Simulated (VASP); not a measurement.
# ZrOs (Pm-3m) in VASP: notebook

The runs below take ZrOs through single point, relaxation of cell and atoms, relaxation of the atoms, with r2SCAN.

Program: VASP 6.6.1. These are calculated values, not measurements. Logs are shortened: lines on timing, memory, paths and dates and some standing lists are left out, and cuts for length are marked.

### Step 1. The cell of the first run

Symmetry: Pm-3m, No. 221, cubic system. The conventional cell has a = 3.272 Å, b = 3.272 Å, c = 3.272 Å, α = 90.00°, β = 90.00°, γ = 90.00°. Within 3.7 Å of Zr (site symmetry m-3m) lie 8 Os at 2.83 Å and 6 Zr at 3.27 Å. Os (site symmetry m-3m) has 8 Zr at 2.83 Å and 6 Os at 3.27 Å within 3.7 Å.

### Step 2. Single point, r2SCAN

The input, POSCAR:

```
ZrOs
1.0
    3.2716580700      0.0000000000      0.0000000000
    0.0000000000      3.2716580700      0.0000000000
    0.0000000000      0.0000000000      3.2716580700
Zr Os
1 1
Direct
    0.5000000000      0.5000000000      0.5000000000
    0.0000000000      0.0000000000      0.0000000000
```

The input, INCAR.step1:

```
  ALGO = Normal
  EDIFF = 1E-4
  ENCUT = 520
  GGA = PE
  ISMEAR = -1
  LASPH = True
  LCHARG = False
  LREAL = False
  LWAVE = True
  NBANDS = 17
  NELM = 60
  PREC = Accurate
  SIGMA = 0.1
```

The input, INCAR.step2:

```
  ALGO = Normal
  EDIFF = 1E-6
  ENCUT = 520
  ISIF = 2
  ISMEAR = -1
  ISTART = 1
  LASPH = True
  LCHARG = False
  LMIXTAU = True
  LREAL = False
  LWAVE = False
  METAGGA = R2SCAN
  NBANDS = 17
  NELM = 60
  PREC = Accurate
  SIGMA = 0.1
```

The input, KPOINTS:

```
k-points
0
Gamma
  10 10 10
```

Potentials or basis: VASP PAW PBE potentials, release 64 (Zr_sv, Os).

On the command line:

```bash
$ cat potpaw_PBE.64/Zr_sv/POTCAR potpaw_PBE.64/Os/POTCAR > POTCAR
$ cp INCAR.step1 INCAR
$ mpirun -np 1 vasp_std > vasp.out
$ cp INCAR.step2 INCAR
$ mpirun -np 1 vasp_std > vasp.out
```

OUTCAR:

```text
EDIFF = 1E-6
   ENCUT = 520
   ISIF = 2
   ISMEAR = -1
   ISTART = 1
   LASPH = True
   LREAL = False
   METAGGA = R2SCAN
   NELM = 60
   PREC = Accurate

 ion  position               nearest neighbor table
   1  0.500  0.500  0.500-   2 2.83   2 2.83   2 2.83   2 2.83   2 2.83   2 2.83   2 2.83   2 2.83

   2  0.000  0.000  0.000-   1 2.83   1 2.83   1 2.83   1 2.83   1 2.83   1 2.83   1 2.83   1 2.83

  LATTYP: Found a simple cubic cell.
 ALAT       =     3.2716580700

  Lattice vectors:

 A1 = (   3.2716580700,   0.0000000000,   0.0000000000)
 A2 = (   0.0000000000,   3.2716580700,   0.0000000000)
 A3 = (   0.0000000000,   0.0000000000,   3.2716580700)

Analysis of symmetry for initial positions (statically):
=====================================================================
 Subroutine PRICEL returns:
 Original cell was already a primitive cell.

 Routine SETGRP: Setting up the symmetry group for a
 simple cubic supercell.

 Subroutine GETGRP returns: Found 48 space group operations
 (whereof 48 operations were pure point group operations)
 out of a pool of 48 trial point group operations.

The static configuration has the point symmetry O_h .

Analysis of symmetry for dynamics (positions and initial velocities):
=====================================================================
 Subroutine PRICEL returns:
 Original cell was already a primitive cell.

 Routine SETGRP: Setting up the symmetry group for a
 simple cubic supercell.

 Subroutine GETGRP returns: Found 48 space group operations
 (whereof 48 operations were pure point group operations)
 out of a pool of 48 trial point group operations.

The dynamic configuration has the point symmetry O_h .

 Subroutine INISYM returns: Found 48 space group operations
 (whereof 48 operations are pure point group operations),
 and found     1 'primitive' translations

----------------------------------------------------------------------------------------

                                     Primitive cell

  volume of cell :      35.0190

  direct lattice vectors                    reciprocal lattice vectors
     3.271658070  0.000000000  0.000000000     0.305655413  0.000000000  0.000000000
     0.000000000  3.271658070  0.000000000     0.000000000  0.305655413  0.000000000
     0.000000000  0.000000000  3.271658070     0.000000000  0.000000000  0.305655413

  length of vectors
     3.271658070  3.271658070  3.271658070     0.305655413  0.305655413  0.305655413

  position of ions in fractional coordinates (direct lattice)
     0.500000000  0.500000000  0.500000000
     0.000000000  0.000000000  0.000000000

  ion indices of the primitive-cell ions
   primitive index   ion index
                 1           1
                 2           2

----------------------------------------------------------------------------------------

 KPOINTS: k-points

Automatic generation of k-mesh.
 Grid dimensions read from file:
 generate k-points for:   10   10   10

 Generating k-lattice:

  Cartesian coordinates                     Fractional coordinates (reciprocal lattice)
     0.030565541  0.000000000  0.000000000     0.100000000  0.000000000  0.000000000
     0.000000000  0.030565541  0.000000000     0.000000000  0.100000000  0.000000000
     0.000000000  0.000000000  0.030565541     0.000000000  0.000000000  0.100000000

  Length of vectors
     0.030565541  0.030565541  0.030565541

  Shift w.r.t. Gamma in fractional coordinates (k-lattice)
     0.000000000  0.000000000  0.000000000

 Subroutine IBZKPT returns following result:
 ===========================================

 Found     56 irreducible k-points:

 Following reciprocal coordinates:
            Coordinates               Weight
  0.000000  0.000000  0.000000      1.000000
  0.100000  0.000000  0.000000      6.000000
  0.200000  0.000000  0.000000      6.000000
  0.300000  0.000000  0.000000      6.000000
  0.400000  0.000000  0.000000      6.000000
  0.500000  0.000000  0.000000      3.000000
[... 16 lines left out ...]
  0.200000  0.100000  0.100000     24.000000
  0.300000  0.100000  0.100000     24.000000
 [... further k-points ...]
   k-points           NKPTS =     56   k-points in BZ     NKDIM =     56   number of bands    NBANDS=     17
   number of dos      NEDOS =    301   number of ions     NIONS =      2
   total plane-waves  NPLWV =  13824
   dimension x,y,z NGX =    24 NGY =   24 NGZ =   24
   dimension x,y,z NGXF=    48 NGYF=   48 NGZF=   48
   ions per type =               1   1
   NGX,Y,Z   is equivalent  to a cutoff of  12.20, 12.20, 12.20 a.u.
   NGXF,Y,Z  is equivalent  to a cutoff of  24.39, 24.39, 24.39 a.u.
 SYSTEM =  unknown system
   PREC   = accura    normal or accurate (medium, high low for compatibility)
   ISTART =      1    job   : 0-new  1-cont  2-samecut
   ICHARG =      0    charge: 1-file 2-atom 10-const
   ISPIN  =      1    spin polarized calculation?
   LNONCOLLINEAR =      F non collinear calculations
   LSORBIT =      F    spin-orbit coupling
   LASPH  =      T    aspherical Exc in radial PAW
   ENCUT  =  520.0 eV  38.22 Ry    6.18 a.u.   6.08  6.08  6.08*2*pi/ulx,y,z
   NELM   =     60;   NELMIN=  2; NELMDL=  0     # of ELM steps
   EDIFF  = 0.1E-05   stopping-criterion for ELM
   LREAL  =      F    real-space projection
   EDIFFG = 0.1E-04   stopping-criterion for IOM
   NSW    =      0    number of steps for IOM
   IBRION =     -1    ionic relax: 0-MD 1-quasi-New 2-CG
   NFREE  =      0    steps in history (QN), initial steepest desc. (CG)
   ISIF   =      2    stress and relaxation
   ISYM   =      2    0-nonsym 1-usesym 2-fastsym
   POTIM  = 0.5000    time-step for ionic-motion
   TEBEG  =    0.0;   TEEND  =   0.0 temperature during run
   PSTRESS=    0.0 pullay stress
   NELECT =      20.0000    total number of electrons
   NUPDOWN=      -1.0000    fix difference up-down
   EMIN   =  10.00;   EMAX   =-10.00  energy-range for DOS
   EFERMI =   0.00;   METHOD = LEGACY
   ISMEAR =    -1;   SIGMA  =   0.10  broadening in eV -4-tet -1-fermi 0-gaus
   EFERMI_NEDOS =   21; number of points for ismear=-14 and -15
   IALGO  =     38    algorithm
   IMIX   =      4    mixing-type and parameters
     AMIX     =   0.40;   BMIX     =  1.00
     AMIX_MAG =   1.60;   BMIX_MAG =  1.00
  volume/ion in A,a.u.               =      17.51       118.16
  Fermi-wavevector in a.u.,A,eV,Ry     =   1.358262  2.566743 25.101062  1.844876
  Thomas-Fermi vector in A             =   2.485110
   LORBIT       =      0    0 simple, 1 ext, 2 COOP (PROOUT), +10 PAW based schemes
   METAGGA = R2SCAN    functional components
   LHFCALC =     F    Hartree Fock is set to
   AEXX    =    0.0000 exact exchange contribution
   IVDW    =     0    specifies the selected vdW correction
   LEPSILON=     F    determine dielectric tensor
   LRPA    =     F    only Hartree local field effects (RPA)
 non-spin polarized calculation
  energy-cutoff  :      520.00
  volume of cell :       35.02
 maximum number of plane-waves:       968
   NGX = 13   NGY = 13   NGZ = 13

 number of electron      20.0000000 magnetization

 Free energy of the ion-electron system (eV)
  ---------------------------------------------------
  ext. energy  EPLUGINS =         0.00000000
  ---------------------------------------------------
  free energy    TOTEN  =       -77.09493112 eV

  energy without entropy =      -77.08559937  energy(sigma->0) =      -77.09026524

 E-fermi :   9.7463     XC(G=0): -13.6635

 val. band max:        9.6796656421   @ k =   0.5000   0.1000   0.1000
 cond. band min:       9.9431307668   @ k =   0.5000   0.4000   0.1000
 fundamental gap:      0.2634651247
 Fermi energy:         9.7462628803

 k-point     1 :       0.0000    0.0000    0.0000
  band No.  band energies     occupation
      1     -40.8319      2.00000
      2     -17.9816      2.00000
      3     -17.9816      2.00000
      4     -17.9816      2.00000
      5       1.3089      2.00000
      6       4.3886      2.00000
[... 9 lines left out ...]
     16      18.0469      0.00000
     17      18.0469      0.00000

 k-point     2 :       0.1000    0.0000    0.0000
  band No.  band energies     occupation
      1     -40.8274      2.00000
      2     -18.0339      2.00000
      3     -17.9796      2.00000
      4     -17.9796      2.00000
      5       1.5349      2.00000
      6       4.4952      2.00000
[... 9 lines left out ...]
     16      17.3851      0.00000
     17      19.1343      0.00000

 k-point     3 :       0.2000    0.0000    0.0000
  band No.  band energies     occupation
      1     -40.8156      2.00000
      2     -18.1686      2.00000
      3     -17.9745      2.00000
      4     -17.9745      2.00000
      5       2.1785      2.00000
      6       4.8062      2.00000
[... 9 lines left out ...]
     16      16.0611      0.00000
     17      21.1744      0.00000

 k-point     4 :       0.3000    0.0000    0.0000
  band No.  band energies     occupation
      1     -40.8010      2.00000
      2     -18.3307      2.00000
      3     -17.9682      2.00000
      4     -17.9682      2.00000
      5       3.1319      2.00000
      6       5.2883      2.00000
[... 9 lines left out ...]
     16      15.2388      0.00000
     17      23.4906      0.00000

 k-point     5 :       0.4000    0.0000    0.0000
  band No.  band energies     occupation
      1     -40.7892      2.00000
      2     -18.4587      2.00000
      3     -17.9630      2.00000
      4     -17.9630      2.00000
      5       4.1693      2.00000
      6       5.8389      2.00000
[... 9 lines left out ...]
     16      15.4125      0.00000
     17      24.7118      0.00000

 k-point     6 :       0.5000    0.0000    0.0000
  band No.  band energies     occupation
      1     -40.7847      2.00000
      2     -18.5068      2.00000
      3     -17.9610      2.00000
      4     -17.9610      2.00000
      5       4.7310      2.00000
      6       6.0272      2.00000
[... 9 lines left out ...]
     16      15.6667      0.00000
     17      23.8977      0.00000

 k-point     7 :       0.1000    0.1000    0.0000
  band No.  band energies     occupation
      1     -40.8230      2.00000
      2     -18.0396      2.00000
      3     -18.0223      2.00000
      4     -17.9773      2.00000
      5       1.7511      2.00000
      6       4.6261      2.00000
[... 9 lines left out ...]
     16      17.9310      0.00000
     17      18.8518      0.00000

 k-point     8 :       0.2000    0.1000    0.0000
  band No.  band energies     occupation
      1     -40.8115      2.00000
      2     -18.1645      2.00000
      3     -18.0219      2.00000
      4     -17.9713      2.00000
      5       2.3632      2.00000
      6       4.9232      2.00000
[... 9 lines left out ...]
     16      16.7721      0.00000
     17      20.4200      0.00000
[... 203 lines left out ...]
      1     -40.7565      2.00000
      2     -18.3668      2.00000
      3     -18.3506      2.00000
      4     -17.9134      2.00000
      5       3.8765      2.00000
      6       4.7361      2.00000
[... 9 lines left out ...]
     16      15.3761      0.00000
     17      20.3754      0.00000

 k-point    20 :       0.5000    0.4000    0.0000
  band No.  band energies     occupation
      1     -40.7531      2.00000
      2     -18.3990      2.00000
      3     -18.3481      2.00000
      4     -17.9082      2.00000
      5       3.8059      2.00000
      6       4.6153      2.00000
[... 9 lines left out ...]
     16      15.2586      0.00000
     17      20.3745      0.00000

 k-point    21 :       0.5000    0.5000    0.0000
  band No.  band energies     occupation
      1     -40.7497      2.00000
      2     -18.3875      2.00000
      3     -18.3875      2.00000
      4     -17.9025      2.00000
      5       3.6870      2.00000
      6       4.4972      2.00000
[... 9 lines left out ...]
     16      15.4334      0.00000
     17      20.1339      0.00000

 k-point    22 :       0.1000    0.1000    0.1000
  band No.  band energies     occupation
      1     -40.8187      2.00000
      2     -18.0427      2.00000
      3     -18.0204      2.00000
      4     -18.0204      2.00000
      5       1.9604      2.00000
      6       4.8036      2.00000
[... 9 lines left out ...]
     16      19.0097      0.00000
     17      19.0097      0.00000

 k-point    23 :       0.2000    0.1000    0.1000
  band No.  band energies     occupation
      1     -40.8075      2.00000
      2     -18.1599      2.00000
      3     -18.0218      2.00000
      4     -18.0153      2.00000
      5       2.5496      2.00000
      6       5.0751      2.00000
[... 9 lines left out ...]
     16      17.6394      0.00000
     17      20.3282      0.00000

 k-point    24 :       0.3000    0.1000    0.1000
  band No.  band energies     occupation
      1     -40.7936      2.00000
      2     -18.3156      2.00000
      3     -18.0090      2.00000
      4     -18.0089      2.00000
      5       3.3994      2.00000
      6       5.4855      2.00000
[... 9 lines left out ...]
     16      16.3359      0.00000
     17      21.8241      0.00000

 [... further k-points ...]

------------------------ aborting loop because EDIFF is reached ----------------------------------------

  FORCE on cell =-STRESS in cart. coord.  units (eV):
  Direction    XX          YY          ZZ          XY          YZ          ZX
  --------------------------------------------------------------------------------------
  -------------------------------------------------------------------------------------
  Total        0.0034934      0.0034934      0.0034934     -0.0000000     -0.0000000      0.0000000
  in kB        0.1598274      0.1598274      0.1598274     -0.0000000     -0.0000000      0.0000000
  external PRESSURE =       0.1598274 kB  Pullay stress =       0.0000000 kB

 VOLUME and BASIS-vectors are now :
 -----------------------------------------------------------------------------
  energy-cutoff  :      520.00
  volume of cell :       35.02
      direct lattice vectors                 reciprocal lattice vectors
     3.271658070  0.000000000  0.000000000     0.305655413  0.000000000  0.000000000
     0.000000000  3.271658070  0.000000000     0.000000000  0.305655413  0.000000000
     0.000000000  0.000000000  3.271658070     0.000000000  0.000000000  0.305655413

 POSITION                                       TOTAL-FORCE (eV/Angst)
 -----------------------------------------------------------------------------------
      1.63583      1.63583      1.63583         0.000000      0.000000      0.000000
      0.00000      0.00000      0.00000         0.000000      0.000000      0.000000
 -----------------------------------------------------------------------------------
    total drift:                                0.000000     -0.000000     -0.000000

  FREE ENERGIE OF THE ION-ELECTRON SYSTEM (eV)
  ---------------------------------------------------
  free  energy   TOTEN  =       -77.0949311179 eV

  energy  without entropy=      -77.0855993680  energy(sigma->0) =      -77.09026524
```

Wall time 50 s (1 thread of AMD EPYC 7R13, shared host); peak memory 0.17 GiB.

What came out:

- Free energy: -77.0949 eV
- Pressure: 0.0 GPa
- Band gap on the k mesh: zero (bands 10 and 11 overlap by 1.58 eV)

Levels at points of the mesh, in eV from the Fermi level:
| k point | band 7 | band 8 | band 9 | band 10 | band 11 | band 12 | band 13 | band 14 |
| --- | --- | --- | --- | --- | --- | --- | --- | --- |
| (0.00, 0.00, 0.00) | -5.36 | -1.77 | -1.77 | -1.77 | 2.34 | 2.34 | 5.33 | 5.33 |
| (0.50, 0.00, 0.00) | -3.61 | -1.93 | -1.93 | -1.04 | -0.90 | 1.03 | 1.03 | 1.12 |
| (0.50, 0.50, 0.00) | -3.54 | -3.54 | 0.61 | 0.68 | 1.04 | 1.04 | 2.93 | 5.29 |
| (0.50, 0.50, 0.50) | -3.21 | -2.30 | -2.30 | -2.30 | 0.72 | 0.72 | 4.06 | 5.47 |

Caveat: the PAW data sets were made with another functional, which shifts forces and pressure a little; spin-orbit coupling is left out, which moves the levels of the heavy elements.

### Step 3. Single point, r2SCAN

This run uses another cell than the first one, of 17.86 Å³/atom.

The input, POSCAR:

```
ZrOs
1.0
    3.2933253100      0.0000000000      0.0000000000
    0.0000000000      3.2933253100      0.0000000000
    0.0000000000      0.0000000000      3.2933253100
Zr Os
1 1
Direct
    0.5000000000      0.5000000000      0.5000000000
    0.0000000000      0.0000000000      0.0000000000
```

The input, INCAR.step1:

```
ALGO     = Normal         # electronic algorithm
EDIFF    = 1E-4           # SCF threshold, eV
ENCUT    = 520            # plane-wave cutoff, eV
GGA      = PE             # functional
ISMEAR   = -1             # smearing method
LASPH    = True           # aspherical terms in the spheres
LCHARG   = False          # write CHGCAR
LREAL    = False          # projectors in reciprocal space
LWAVE    = True           # write WAVECAR
NBANDS   = 17             # bands
NELM     = 60             # most SCF steps
PREC     = Accurate       # precision mode
SIGMA    = 0.1            # smearing width, eV
```

The input, INCAR.step2:

```
ALGO     = Normal         # electronic algorithm
EDIFF    = 1E-6           # SCF threshold, eV
ENCUT    = 520            # plane-wave cutoff, eV
ISIF     = 2              # what is computed and relaxed
ISMEAR   = -1             # smearing method
ISTART   = 1            
LASPH    = True           # aspherical terms in the spheres
LCHARG   = False          # write CHGCAR
LMIXTAU  = True         
LREAL    = False          # projectors in reciprocal space
LWAVE    = False          # write WAVECAR
METAGGA  = R2SCAN         # meta-GGA
NBANDS   = 17             # bands
NELM     = 60             # most SCF steps
PREC     = Accurate       # precision mode
SIGMA    = 0.1            # smearing width, eV
```

KPOINTS is that of step 2.

Potentials or basis: VASP PAW PBE potentials, release 64 (Zr_sv, Os).

On the command line:

```bash
$ cat potpaw_PBE.64/Zr_sv/POTCAR potpaw_PBE.64/Os/POTCAR > POTCAR
$ cp INCAR.step1 INCAR
$ mpirun -np 1 vasp_std > vasp.out
$ cp INCAR.step2 INCAR
$ mpirun -np 1 vasp_std > vasp.out
```

Wall time 53 s (1 thread of AMD EPYC 7R13, shared host); peak memory 0.17 GiB.

It converged, with:

* Free energy: -77.0858 eV
* Pressure: -4.2 GPa
* Band gap on the k mesh: zero (bands 10 and 11 overlap by 1.54 eV)

Levels at points of the mesh, in eV from the Fermi level:
| k point | band 6 | band 7 | band 8 | band 9 | band 10 | band 11 | band 12 | band 13 | band 14 | band 15 |
| --- | --- | --- | --- | --- | --- | --- | --- | --- | --- | --- |
| (0.00, 0.00, 0.00) | -5.22 | -5.22 | -1.74 | -1.74 | -1.74 | 2.29 | 2.29 | 5.19 | 5.19 | 5.19 |
| (0.50, 0.00, 0.00) | -3.70 | -3.51 | -1.91 | -1.91 | -0.98 | -0.90 | 1.02 | 1.02 | 1.06 | 3.48 |
| (0.50, 0.50, 0.00) | -5.15 | -3.46 | -3.46 | 0.58 | 0.64 | 0.96 | 0.96 | 2.86 | 5.16 | 5.53 |
| (0.50, 0.50, 0.50) | -3.18 | -3.18 | -2.25 | -2.25 | -2.25 | 0.68 | 0.68 | 3.92 | 5.34 | 5.34 |

Caveat: the cell stands under tension; the PAW data sets were made with another functional, which shifts forces and pressure a little; spin-orbit coupling is left out, which moves the levels of the heavy elements.

(Part 1 of 3 ends here.)

The gap in the log of VASP goes by the Fermi energy; the results here count the filled bands.